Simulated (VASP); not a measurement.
# HfS2 with PBEsol: from relaxation to properties, part 7 of 7

How well does PBEsol reproduce what experiment finds for HfS2? The cell is relaxed first, and properties follow on it. The start is a computed cell from the Materials Project.

VASP 6.6.1; PBEsol; plane waves and PAW (Hf_pv, S).

Still holding for the runs below: Spin-orbit coupling is off here; with elements this heavy it splits and shifts levels by tenths of an eV or more.

So far, gap on the k-mesh (eV): step 2 (full relaxation (PBEsol)) 1.00; step 6 (density of states (PBEsol)) 0.964; step 7 (zone-centre phonons (PBEsol)) 0.948; step 8 (response to an electric field (PBEsol)) 0.952. The relaxed cell has a = 3.590, c = 5.925 Å (conventional setting).

**9. Independent-particle dielectric function (PBEsol)**

LOPTICS sums transitions from filled to empty bands. NBANDS is raised for it.

INCAR reads:

```
SYSTEM = HfS2
PREC = Accurate
ENCUT = 400
EDIFF = 1E-06
NELM = 100
ISMEAR = 0
SIGMA = 0.05
LREAL = .FALSE.
ALGO = Normal
GGA = PS
NBANDS = 35
LASPH = .TRUE.
LORBIT = 11
LWAVE = .FALSE.
LCHARG = .FALSE.
KPAR = 2
LOPTICS = .TRUE.
NEDOS = 1500
CSHIFT = 0.1
```

POSCAR reads:

```
HfS2
1.0
    3.5899628157      0.0000000000      0.0000000000
   -1.7949814079      3.1089989970      0.0000000000
    0.0000000000      0.0000000000      5.9246702216
Hf S
1 2
Direct
    0.0000000000      0.0000000000      0.0000000000
    0.6666666700      0.3333333300      0.7559749979
    0.3333333300      0.6666666700      0.2440250021
```

KPOINTS reads:

```
Automatic mesh
0
Gamma
11 11 6
0 0 0
```

The projector-augmented-wave data sets are Hf_pv and S (PBE family, release 64).

Started as:

```sh
mpirun -np 2 vasp_std
```

The log of the run:

```text
[... set-up lines as in an earlier step ...]
 entering main loop
       N       E                     dE             d eps       ncg     rms          rms(c)
DAV:   1     0.811158951361E+02    0.81116E+02   -0.80029E+03  5880   0.454E+02
DAV:   2    -0.211942758307E+02   -0.10231E+03   -0.97032E+02  7124   0.143E+02
DAV:   3    -0.256444653074E+02   -0.44502E+01   -0.44158E+01  7297   0.247E+01
DAV:   4    -0.256839882430E+02   -0.39523E-01   -0.39514E-01  6945   0.261E+00
DAV:   5    -0.256844652512E+02   -0.47701E-03   -0.47700E-03  7044   0.277E-01    0.524E+01
DAV:   6    -0.241811775699E+02    0.15033E+01   -0.18212E+00  6630   0.479E+00    0.372E+01
DAV:   7    -0.241336282696E+02    0.47549E-01   -0.71645E-01  6614   0.383E+00    0.319E+00
DAV:   8    -0.240690602575E+02    0.64568E-01   -0.16062E-01  6299   0.163E+00    0.155E+00
DAV:   9    -0.240648270166E+02    0.42332E-02   -0.17805E-02  6843   0.592E-01    0.796E-01
DAV:  10    -0.240650672131E+02   -0.24020E-03   -0.37927E-03  6568   0.205E-01    0.201E-01
DAV:  11    -0.240650924027E+02   -0.25190E-04   -0.55829E-05  7096   0.286E-02    0.317E-01
DAV:  12    -0.240650750868E+02    0.17316E-04   -0.17496E-05  6528   0.205E-02    0.251E-02
DAV:  13    -0.240650764167E+02   -0.13299E-05   -0.67388E-06  6868   0.817E-03    0.229E-02
DAV:  14    -0.240650759077E+02    0.50898E-06   -0.85894E-07  5438   0.293E-03
   1 F= -.24065076E+02 E0= -.24065076E+02  d E =-.123840E-11
 optical routines
 imaginary and real dielectric function
 recalculating local potential from charge density
 direction            1
 direction            2
 direction            3
```

Wall time 44 s (2 MPI ranks of Intel Xeon Platinum 8375C at 2.90GHz (Ice Lake), shared host); peak memory 0.63 GiB.

From OUTCAR (step 9):

```text
   k-points           NKPTS =     84   k-points in BZ     NKDIM =     84   number of bands    NBANDS=     35

   NELECT =      22.0000    total number of electrons

 E-fermi :   3.5040

 k-point     1 :       0.0000    0.0000    0.0000
  band No.  band energies     occupation
    ...
      7       0.5114      2.00000
      8       0.5114      2.00000
      9       3.2484      2.00000
     10       3.2734      2.00000
     11       3.2734      2.00000
     12       5.2416      0.00000
     13       5.2416      0.00000
     14       5.8023      0.00000
     15       8.7764      0.00000
     16       8.7764      0.00000
    ...

  Total       -0.0499984     -0.0499984      0.0231151      0.0000000      0.0000000      0.0000000
  in kB       -1.2114128     -1.2114128      0.5600571      0.0000000      0.0000000      0.0000000
  external PRESSURE =      -0.6209228 kB  Pullay stress =       0.0000000 kB

 POSITION                                       TOTAL-FORCE (eV/Angst)
 -----------------------------------------------------------------------------------
      0.00000      0.00000      0.00000        -0.000000      0.000000      0.000000
      1.79498      1.03633      4.47890        -0.000000      0.000000     -0.006876
     -0.00000      2.07267      1.44577         0.000000      0.000000      0.006876
 -----------------------------------------------------------------------------------
    total drift:                               -0.000000      0.000000      0.000000

  FREE ENERGIE OF THE ION-ELECTRON SYSTEM (eV)
  ---------------------------------------------------
  free  energy   TOTEN  =       -24.0650759077 eV

  energy  without entropy=      -24.0650759077  energy(sigma->0) =      -24.06507591

 plasma frequency squared (from intraband transitions) (eV^2)
  --------------------------------------------------------------------------------------
       0.000      -0.000      -0.000
      -0.000       0.000       0.000
      -0.000       0.000       0.000

[... 8 parts as in an earlier step ...]

[... 8 further parts left out ...]
```

These are independent-particle spectra without excitons or local fields, and fine structure depends on the mesh and on CSHIFT.

Numbers from this step:

| Property | Result |
| --- | --- |
| bands | 35 |
| irreducible k-points | 84 |
| Fermi energy | 3.504 eV |
| pressure | -0.06209 GPa |
| valence top at k | 0.09091, 0, 0 |
| conduction bottom at k | 0.4545, 0, 0.5 |
| least direct gap at k | 0, 0.2727, 0.1667 |
| gap on the k-mesh | 0.9638 eV |
| least direct gap on the k-mesh | 1.811 eV |

The imaginary dielectric function has structure finer than the step of the table below, so its rows give means over 1 eV, whole bins alone (the curve runs from 0 to 25.0 eV). Peaks (eV: height): xx 2.4: 23.7, 6.4: 10.0; zz 2.3: 6.98, 3.2: 6.16, 4.2: 4.73, 6.0: 8.52, 7.1: 8.45, 8.8: 8.66.

The imaginary dielectric function by photon energy; means over each step:

```
photon energy (eV)      xx     zz
                 1   0.407  0.195
                 2    11.4   4.09
                 3    10.9   4.30
                 4    3.54   3.75
                 5    5.98   4.64
                 6    9.33   7.78
                 7    7.94   7.46
                 8    5.41   7.35
                 9    4.19   7.09
                10    3.63   3.50
                11    2.26   2.25
                12    2.03   1.89
                13    2.03   2.17
                14    1.71   2.24
                15    1.42   1.23
                16   0.883  0.779
                17   0.567  0.609
                18   0.347  0.438
                19   0.233  0.318
                20   0.210  0.204
                21   0.176  0.179
                22   0.144  0.163
                23   0.118  0.141
                24  0.0948  0.104
```

Real dielectric function against photon energy:

```
photon energy (eV)      xx      zz
                 0    11.7    8.01
                 1    13.1    8.64
                 2    22.3    10.1
                 3    3.35    7.94
                 4    4.34    7.05
                 5    6.76    6.78
                 6    2.62    4.97
                 7   -1.45    3.19
                 8   -1.04    1.16
                 9  -0.959   -2.33
                10   -1.38   -3.09
                11   -1.52   -1.38
                12  -0.636  -0.610
                13  -0.514  -0.283
                14  -0.896   -1.11
                15  -0.810   -1.10
                16  -0.840  -0.826
                17  -0.638  -0.463
                18  -0.350  -0.361
                19  -0.105  -0.127
                20  0.0657  0.0196
                21   0.194   0.209
                22   0.286   0.281
                23   0.372   0.380
                24   0.441   0.454
```

Its static limit, 10.5, stands beside 8.98 from the response with local fields; local fields, the finite band count and the meshes make the difference. The mean of ε2 over directions passes 5 % of its top at 1.54 eV, against a least direct gap of 1.81 eV on this mesh; what lies under the gap is the tail of the broadening by CSHIFT. The indirect gap (0.94 eV in the band run) doesn't show, since phonons are left out.

**10. Outcome**

```json
{
  "relaxed volume": "22.04 Å³/atom",
  "relaxed conventional cell a, b, c": "3.590, 3.590, 5.925 Å; angles 90.0, 90.0, 120.0°",
  "space group after relaxing, within 0.02 Å": "P-3m1 (No. 164)",
  "band gap": "0.938 eV, indirect (least direct gap of that run 1.78 eV)",
  "gap among the points of the DOS mesh alone, an upper bound": "0.964 eV",
  "highest zone-centre mode": "325 cm⁻¹",
  "static dielectric constant from modes and Born charges, mean": "29.9",
  "electronic dielectric constant, mean": "8.98",
  "strongest peak of ε2, mean over directions": "2.36 eV",
  "ε1 at zero frequency, no local fields, mean": "10.5"
}
```

What this shows: With PBEsol, HfS2 relaxes to 22.04 Å³/atom in space group P-3m1 (held by the symmetry of the run) and has an indirect gap of 0.938 eV. Zone-centre phonons (PBEsol): The infrared spectrum is led by the line at 153 cm⁻¹. Zone-centre phonons (PBEsol): The highest mode in this list at Γ, 325.2 cm⁻¹, is mostly motion of S (100 % of the kinetic energy). Response to an electric field (PBEsol): The principal values of the electronic dielectric tensor with local fields are 5.35, 10.79 and 10.79. Response to an electric field (PBEsol): Mean Born effective charge: Hf1 5.15, S2 -2.58 e. Experiment finds a gap of 1.96 eV (pmc:9565717); the computed 0.94 eV is not graded against it, since it lacks spin-orbit coupling or the sample's magnetic order. Spin-orbit coupling is left out, and with elements this heavy it would split and shift bands near the edges, and it can change the kind of a small gap. Modes at Γ alone can't show that the crystal is stable at other wave vectors, and the LO-TO splitting is not included. The bonds form layers, and without a dispersion term the spacing between them, and what depends on it, is unreliable. No search among competing phases was made, and a listed structure need not be the one stable at ambient conditions. All values are for a static lattice at zero temperature.

Comparison with the measured values:

| quantity | measured | PBEsol |
| --- | --- | --- |
| lattice constant a (Å) | 3.63 | 3.590 (-1.1 %) |
| lattice constant c (Å) | 5.86 | 5.925 (+1.1 %) |
| Raman mode, Eg (in-plane) at Gamma (cm⁻¹) | 260.8 | 259 (-0.7 %) |
| Raman mode, A1g (out-of-plane) at Gamma (cm⁻¹) | 337.4 | 325 (-3.6 %) |

Measured values from pmc:9565717 (2022) and arxiv:2212.05924 (2022).

Verdict: The lattice constant a is off by -1.1 %: fair agreement. The lattice constant c is off by +1.1 %: fair agreement. The Raman mode is off by -0.7 %: good agreement. The Raman mode is off by -3.6 %: fair agreement. The grades are ours: good and fair within 0.7 and 1.5 % for the lattice constant a, 0.8 and 2 % for the lattice constant c and 3 and 7 % for the Raman mode. For lattice constants and Raman mode the calculation has a static lattice, without zero-point motion or thermal expansion (measured at up to 300 K).

[Lines on the potential files, build, host, timing and source positions are cut from VASP's logs without a mark.]

[Logs are printed without paths, hosts, clocks, repeated set-up lines and the standing remarks that a program may print on its own settings, such as how far it seeks lower states.]

[Hosts, paths, dates, database ids (printed as entryN), source tags and the programs' standing remarks are cut or masked in the printed files.]

[A measured line is paired with the nearest computed mode of its activity, which favours agreement.]

[In band tables of VASP the shares of atoms and orbitals are scaled to a sum of 1 inside the atoms' spheres.]
